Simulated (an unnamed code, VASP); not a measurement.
# SnPHO3: VASP beside the unnamed code, part 2 of 2

One calculation is typed for both programs; each brings its own data sets. How far apart do they land? The cell is taken from a series of runs on this material, whose earlier steps may have relaxed, scaled, displaced or heated it; both programs get it as it stands.

VASP 6.6.1 and the unnamed code.

So far: The starting structure; VASP: dielectric response, PBE.

## Step 3: unnamed code: dielectric response, PBE

Level of this step: the unnamed code beside VASP: Kohn-Sham DFT, plane waves, PBE (unnamed code).

The unnamed code runs on its default PAW (the set named soft_2) files.

The same cell, functional and mesh now go to the unnamed code, which takes its cutoff from its data sets.

Contents of input.yaml:

```yaml
crystal:
  lattice:
    - [3.53785, -6.1734, 0.0]
    - [3.53785, 6.1734, 0.0]
    - [-2.4064519505, 0.0, 4.0161146174]
  atoms:
    - { symbol: Sn, position: [0.973162, 0.243918, 0.57173] }
    - { symbol: Sn, position: [0.243918, 0.973162, 0.07173] }
    - { symbol: P, position: [0.35724, 0.63556, 0.3922] }
    - { symbol: P, position: [0.63556, 0.35724, 0.8922] }
    - { symbol: O, position: [0.2049, 0.5913, 0.5791] }
    - { symbol: O, position: [0.5913, 0.2049, 0.0791] }
    - { symbol: O, position: [0.4179, 0.8547, 0.3269] }
    - { symbol: O, position: [0.8547, 0.4179, 0.8269] }
    - { symbol: O, position: [0.2457, 0.4043, 0.0828] }
    - { symbol: O, position: [0.4043, 0.2457, 0.5828] }
    - { symbol: H, position: [0.5669, 0.7237, 0.5904] }
    - { symbol: H, position: [0.7237, 0.5669, 0.0904] }
kpoints:
  mp_grid: { grid: [4, 4, 6] }
scf:
  occupations: { method: fixed }
hamiltonian:
  xc: pbe
  pseudopotentials: { kind: paw }
dielectric: {}
```

On the command line:

```sh
> dft run input.yaml --threads 4 --pin off --max-ram 8192MiB --backend cpu --events-out ev --progress --plain --runs-dir out
```

Numbers of over 12 decimals in the logs are rounded to 6 here.

What it wrote:

```text
Engine: dft, x86_64-unknown-linux-gnu
Pseudopotentials: kind: paw
Pseudopotential: Sn, paw, valence charge 14, recommended cutoff 420 eV (normal), Sn.paw
Pseudopotential: P, paw, valence charge 5, recommended cutoff 420 eV (normal), P.paw
Pseudopotential: O, paw, valence charge 6, recommended cutoff 420 eV (normal), O.paw
Pseudopotential: H, paw, valence charge 1, recommended cutoff 420 eV (normal), H.paw
Functional definition: PBE
  parameter kappa = 0.804
  parameter beta = 0.066725
  exchange = pbe_x(kappa = kappa, mu = beta*pi^2/3)
  correlation = pbe_c(beta = beta)
Crystal: 12 atoms, lattice volume = 175.428 Å³
Basis set: ecut = 420 eV, 3423 PW (Γ), exchange–correlation on 96×96×64 points (8 copies of the dense FFT grid, shifted against one another)
Bands: 50, of which v1, the nominal top of the filled ones, is band 38 counted from 1 (37 counted from 0)
Symmetry: 2 space group operations
k-points: 52 of 96 (irreducible under 1 space group operation, time reversal used)
Non-local potential: Sn, projectors of the file, l = 0: 2, l = 1: 2, l = 2: 2, l = 3: 2
Non-local potential: P, projectors of the file, l = 0: 2, l = 1: 2, l = 2: 2
Non-local potential: O, projectors of the file, l = 0: 2, l = 1: 2, l = 2: 1
Non-local potential: H, projectors of the file, l = 0: 2, l = 1: 1
PAW form: soft (Blöchl's): semilocal exchange-correlation on the pseudo side does not see the compensation charge
PAW one-centre angular grid: Sn, 590 points (default); XC on 64 Gauss nodes
PAW one-centre angular grid: P, 110 points (default); XC on 64 Gauss nodes
PAW one-centre angular grid: O, 110 points (default); XC on 64 Gauss nodes
PAW one-centre angular grid: H, 110 points (default); XC on 64 Gauss nodes
Initial density: superposition of atomic densities (neutral atoms: chi_scale 0, normalization atom), corrected by the library's trained network
Initial wavefunctions: pseudopotential atomic-orbital guess
Functional: x = pbe(κ = 0.804, μ = 0.219515), c = pbe(β = 0.066725)
SCF iter   1: F=—  HF=-16998.305096 eV  |F-HF|=—  |Δ(HF+E_count)|=         —  Δρ=2.03e-3  dr2=3.54e-3  ethr=1.77e-3  ⟨swp⟩=5.2  Hψ=10709  notcnv=0  defer=502
preconditioner: auto → Resta (q_TF=auto, 2.373 Å⁻¹)  ε∞=3.0  [insulator: Δε(μ)=3.646 eV  Ē_g=17.502 eV  n_scr=42 (ndim 8)  ℏωp=24.4 eV  f_vac=0.137  ε∞_Penn≈3.0]
SCF iter   2: F=—  HF=-16998.308112 eV  |F-HF|=—  |Δ(HF+E_count)|=   3.02e-3  Δρ=1.07e-3  dr2=1.03e-3  ethr=4.66e-6  ⟨swp⟩=3.0  Hψ=4524  notcnv=0  defer=520
SCF iter   3: F=—  HF=-16998.309625 eV  |F-HF|=—  |Δ(HF+E_count)|=   1.51e-3  Δρ=4.87e-4  dr2=3.24e-4  ethr=1.36e-6  ⟨swp⟩=2.1  Hψ=4378  notcnv=0  defer=520
SCF iter   4: F=—  HF=-16998.309593 eV  |F-HF|=—  |Δ(HF+E_count)|=   3.14e-5  Δρ=1.12e-4  dr2=2.15e-5  ethr=4.27e-7  ⟨swp⟩=2.0  Hψ=3529  notcnv=0  defer=520
SCF iter   5: F=—  HF=-16998.309612 eV  |F-HF|=—  |Δ(HF+E_count)|=   1.89e-5  Δρ=5.74e-5  dr2=5.85e-6  ethr=2.83e-8  ⟨swp⟩=2.7  Hψ=4801  notcnv=0  defer=504
SCF iter   6: F=—  HF=-16998.309771 eV  |F-HF|=—  |Δ(HF+E_count)|=   1.59e-4  Δρ=2.44e-5  dr2=1.08e-6  ethr=7.70e-9  ⟨swp⟩=2.0  Hψ=3638  notcnv=0  defer=500
SCF iter   7: F=—  HF=-16998.309771 eV  |F-HF|=—  |Δ(HF+E_count)|=   3.12e-7  Δρ=1.07e-5  dr2=2.10e-7  ethr=1.42e-9  ⟨swp⟩=2.0  Hψ=3593  notcnv=0  defer=500
SCF iter   8: F=—  HF=-16998.309771 eV  |F-HF|=—  |Δ(HF+E_count)|=   1.97e-7  Δρ=2.31e-6  dr2=1.34e-8  ethr=2.77e-10  ⟨swp⟩=2.0  Hψ=3412  notcnv=0  defer=499
SCF iter   9: F=—  HF=-16998.309771 eV  |F-HF|=—  |Δ(HF+E_count)|=   2.32e-8  Δρ=1.27e-6  dr2=2.40e-9  ethr=1.76e-11  ⟨swp⟩=3.6  Hψ=5269  notcnv=0  defer=499
SCF iter  10: F=—  HF=-16998.309771 eV  |F-HF|=—  |Δ(HF+E_count)|=  1.24e-10  Δρ=5.23e-7  dr2=3.98e-10  ethr=3.16e-12  ⟨swp⟩=2.0  Hψ=3630  notcnv=0  defer=495
SCF iter  11: F=-16998.309771 eV  HF=-16998.309771 eV  |F-HF|=2.18e-11  |Δ(HF+E_count)|=  8.37e-11  Δρ=1.19e-7  dr2=2.35e-11  ethr=1.00e-12  ⟨swp⟩=15.8  Hψ=14098  notcnv=0
SCF 1 converged in 11 iterations: F = -16998.309771 eV  dr2 = 2.35e-11
  greatest PAW one-centre occupation: 0.993 electrons in one spin orbital (limit 2), on the Sn atom at site 0 (counted from 0), in its partial waves of l = 2
NSCF: frozen V_eff on 4 k-points
DFPT response loops at Γ: preconditioner auto → Resta (q_TF=auto, 2.373 Å⁻¹)  ε∞=4.1 (no band partly filled); β = 1.00, the filter's whole step (`scf.mixing.beta` (0.50) is not read by the response loops at its default; to damp them type it under 1.00, their step now; it binds the ground state too); Broyden in place of MSR1
SCF converged after 11 iterations
Free energy (F): -16998.309771 eV
Harris-Foulkes:  -16998.309771 eV  (|F-HF|=2.18e-11)
Internal energy: -16998.309771 eV  (E = F + TS)
E sigma→0 (E₀):  -16998.309771 eV
Fermi energy:    4.556027 eV
--- Per-component energies (eV) ---
  E_band       = -475.638111
  E_kinetic    = 1628.487062
  E_local      = -5977.118331  (includes V_loc(G=0)·N_el)
  E_nonlocal   = 292.195448
  E_hartree    = 2715.726397
  E_xc         = -1356.911605
  E_vxc        = -911.286317  (∫ρ·V_xc dr)
  E_paw        = -10360.962780  (= ΣΔE_a)
  E_vpaw       = -939.380685  (= ΣTr[D̂ρ^β])
  E_aug_tail   = 0.011771  (compensation charges beyond the density's cutoff)
  E_ewald      = -3939.737733
  E_smearing   = -0.000000  (= −TS)
  E_closure    = 0.000000  (closes the sum)
  Σ components = -16998.309771   (vs F -16998.309771, Δ=0.00e0)
--- Band table (eV; the first three rows and the last of 52) ---
  k-point 0: bands = [... 34 lower, 2.6773, 2.8023, 3.7057, 4.5560, 8.4876, 9.5488, 9.6229, 9.9171, ... 8 higher]
  k-point 1: bands = [... 34 lower, 2.6606, 2.9308, 3.6238, 4.3929, 8.4914, 9.3110, 9.5754, 10.2684, ... 8 higher]
  k-point 2: bands = [... 34 lower, 2.8427, 3.1813, 3.5240, 4.0872, 8.3127, 8.6229, 9.7689, 10.3294, ... 8 higher]
  k-point 51: bands = [... 34 lower, 3.1113, 3.1113, 3.7587, 3.7587, 8.3252, 8.3252, 9.7562, 9.7562, ... 8 higher]
--- Dielectric response (ions clamped): 3 representative field directions + reference, on 52 of 96 k-points (Σ response iterations 39) ---
  k mesh reduced under 1 symmetry operation, with k and −k counted as one. Each operation leaves every solved perturbation unchanged. A smaller set is not considered because the run solves the response to a homogeneous field
  ε∞ (high-frequency dielectric tensor):
        3.446398     0.000000    -0.136374
        0.000000     3.389850     0.000000
       -0.136374     0.000000     3.302045
  Born effective charges Z* (e; rows j = field, columns β = displacement):
    site 0:
         2.75104   -0.47742    0.06183
        -0.25935    2.86630    0.05606
         0.04667   -0.32021    2.89341
    site 1:
         2.75104    0.47742    0.06183
         0.25935    2.86630   -0.05606
         0.04667    0.32021    2.89341
    site 2:
         4.01701    0.38459   -0.64080
         0.99996    2.64783    0.64177
        -0.68963    1.08397    3.08625
    site 3:
         4.01701   -0.38459   -0.64080
        -0.99996    2.64783   -0.64177
        -0.68963   -1.08397    3.08625
    site 4:
        -3.01676    0.08747    0.51400
        -0.26841   -1.19579   -0.39680
         0.84324   -0.68050   -1.45241
    site 5:
        -3.01676   -0.08747    0.51400
         0.26841   -1.19579    0.39680
         0.84324    0.68050   -1.45241
    site 6:
        -2.22373   -1.15953    0.38621
        -0.99835   -2.44864    0.67909
         0.12857    0.43749   -1.23491
    site 7:
[...]
site 8:
[...]
site 9:
[...]
0.34204   -1.58772    0.43710
        -0.34529    0.38779   -2.96403
    site 10:
        -0.32807   -0.01504    0.02016
        -0.04041   -0.28198    0.05500
         0.01644   -0.06946   -0.32831
    site 11:
        -0.32807    0.01504    0.02016
         0.04041   -0.28198   -0.05500
         0.01644    0.06946   -0.32831
  Z* charge neutrality: 1.680e-5 e pre-enforcement
  k-mesh period / interband length: 28.5 Å / 1.39 Å = 20.43 at k = (0.0000, 0.0000, 0.0000), direct gap 3.932 eV — 14 or more, which is no proof of convergence
```

Wall time 68 s (4 threads of Intel Xeon 6975P-C (Granite Rapids), shared host); peak memory 2 GiB.

## Step 4: Differences

Known differences besides the potentials themselves: fixed occupations in the unnamed code, narrow Gaussian smearing in VASP; the cutoff is 420 eV in the unnamed code and 520 eV in VASP; VASP's log repeats an internal error in its field response. Total energies have different zeros and are not compared.

Both answers:

```tsv
quantity	unnamed code	VASP	difference
ε∞ xx	3.45	3.44	+0.06 %
ε∞ yy	3.39	3.39	+0.07 %
ε∞ zz	3.30	3.30	+0.07 %
```

## Step 5: Results

```
difference in ε∞ yy (dielectric response, PBE) : 0.070 %
```

The difference in ε∞ yy is 0.070 % (dielectric response, PBE), within the 5 % picked in this series as the mark of a large difference. How closely two codes agree says nothing of how well the functional describes the real material.

[Lines on the potential files, build, host, timing and source positions are cut from VASP's logs without a mark.]

[Logs are printed without paths, hosts, clocks, repeated set-up lines and the standing remarks that a program may print on its own settings, such as how far it seeks lower states.]

[Hosts, paths, dates, database ids (printed as entryN), source tags and the programs' standing remarks are cut or masked in the printed files.]

[VASP runs that did not converge can be left out without a line of their own.]
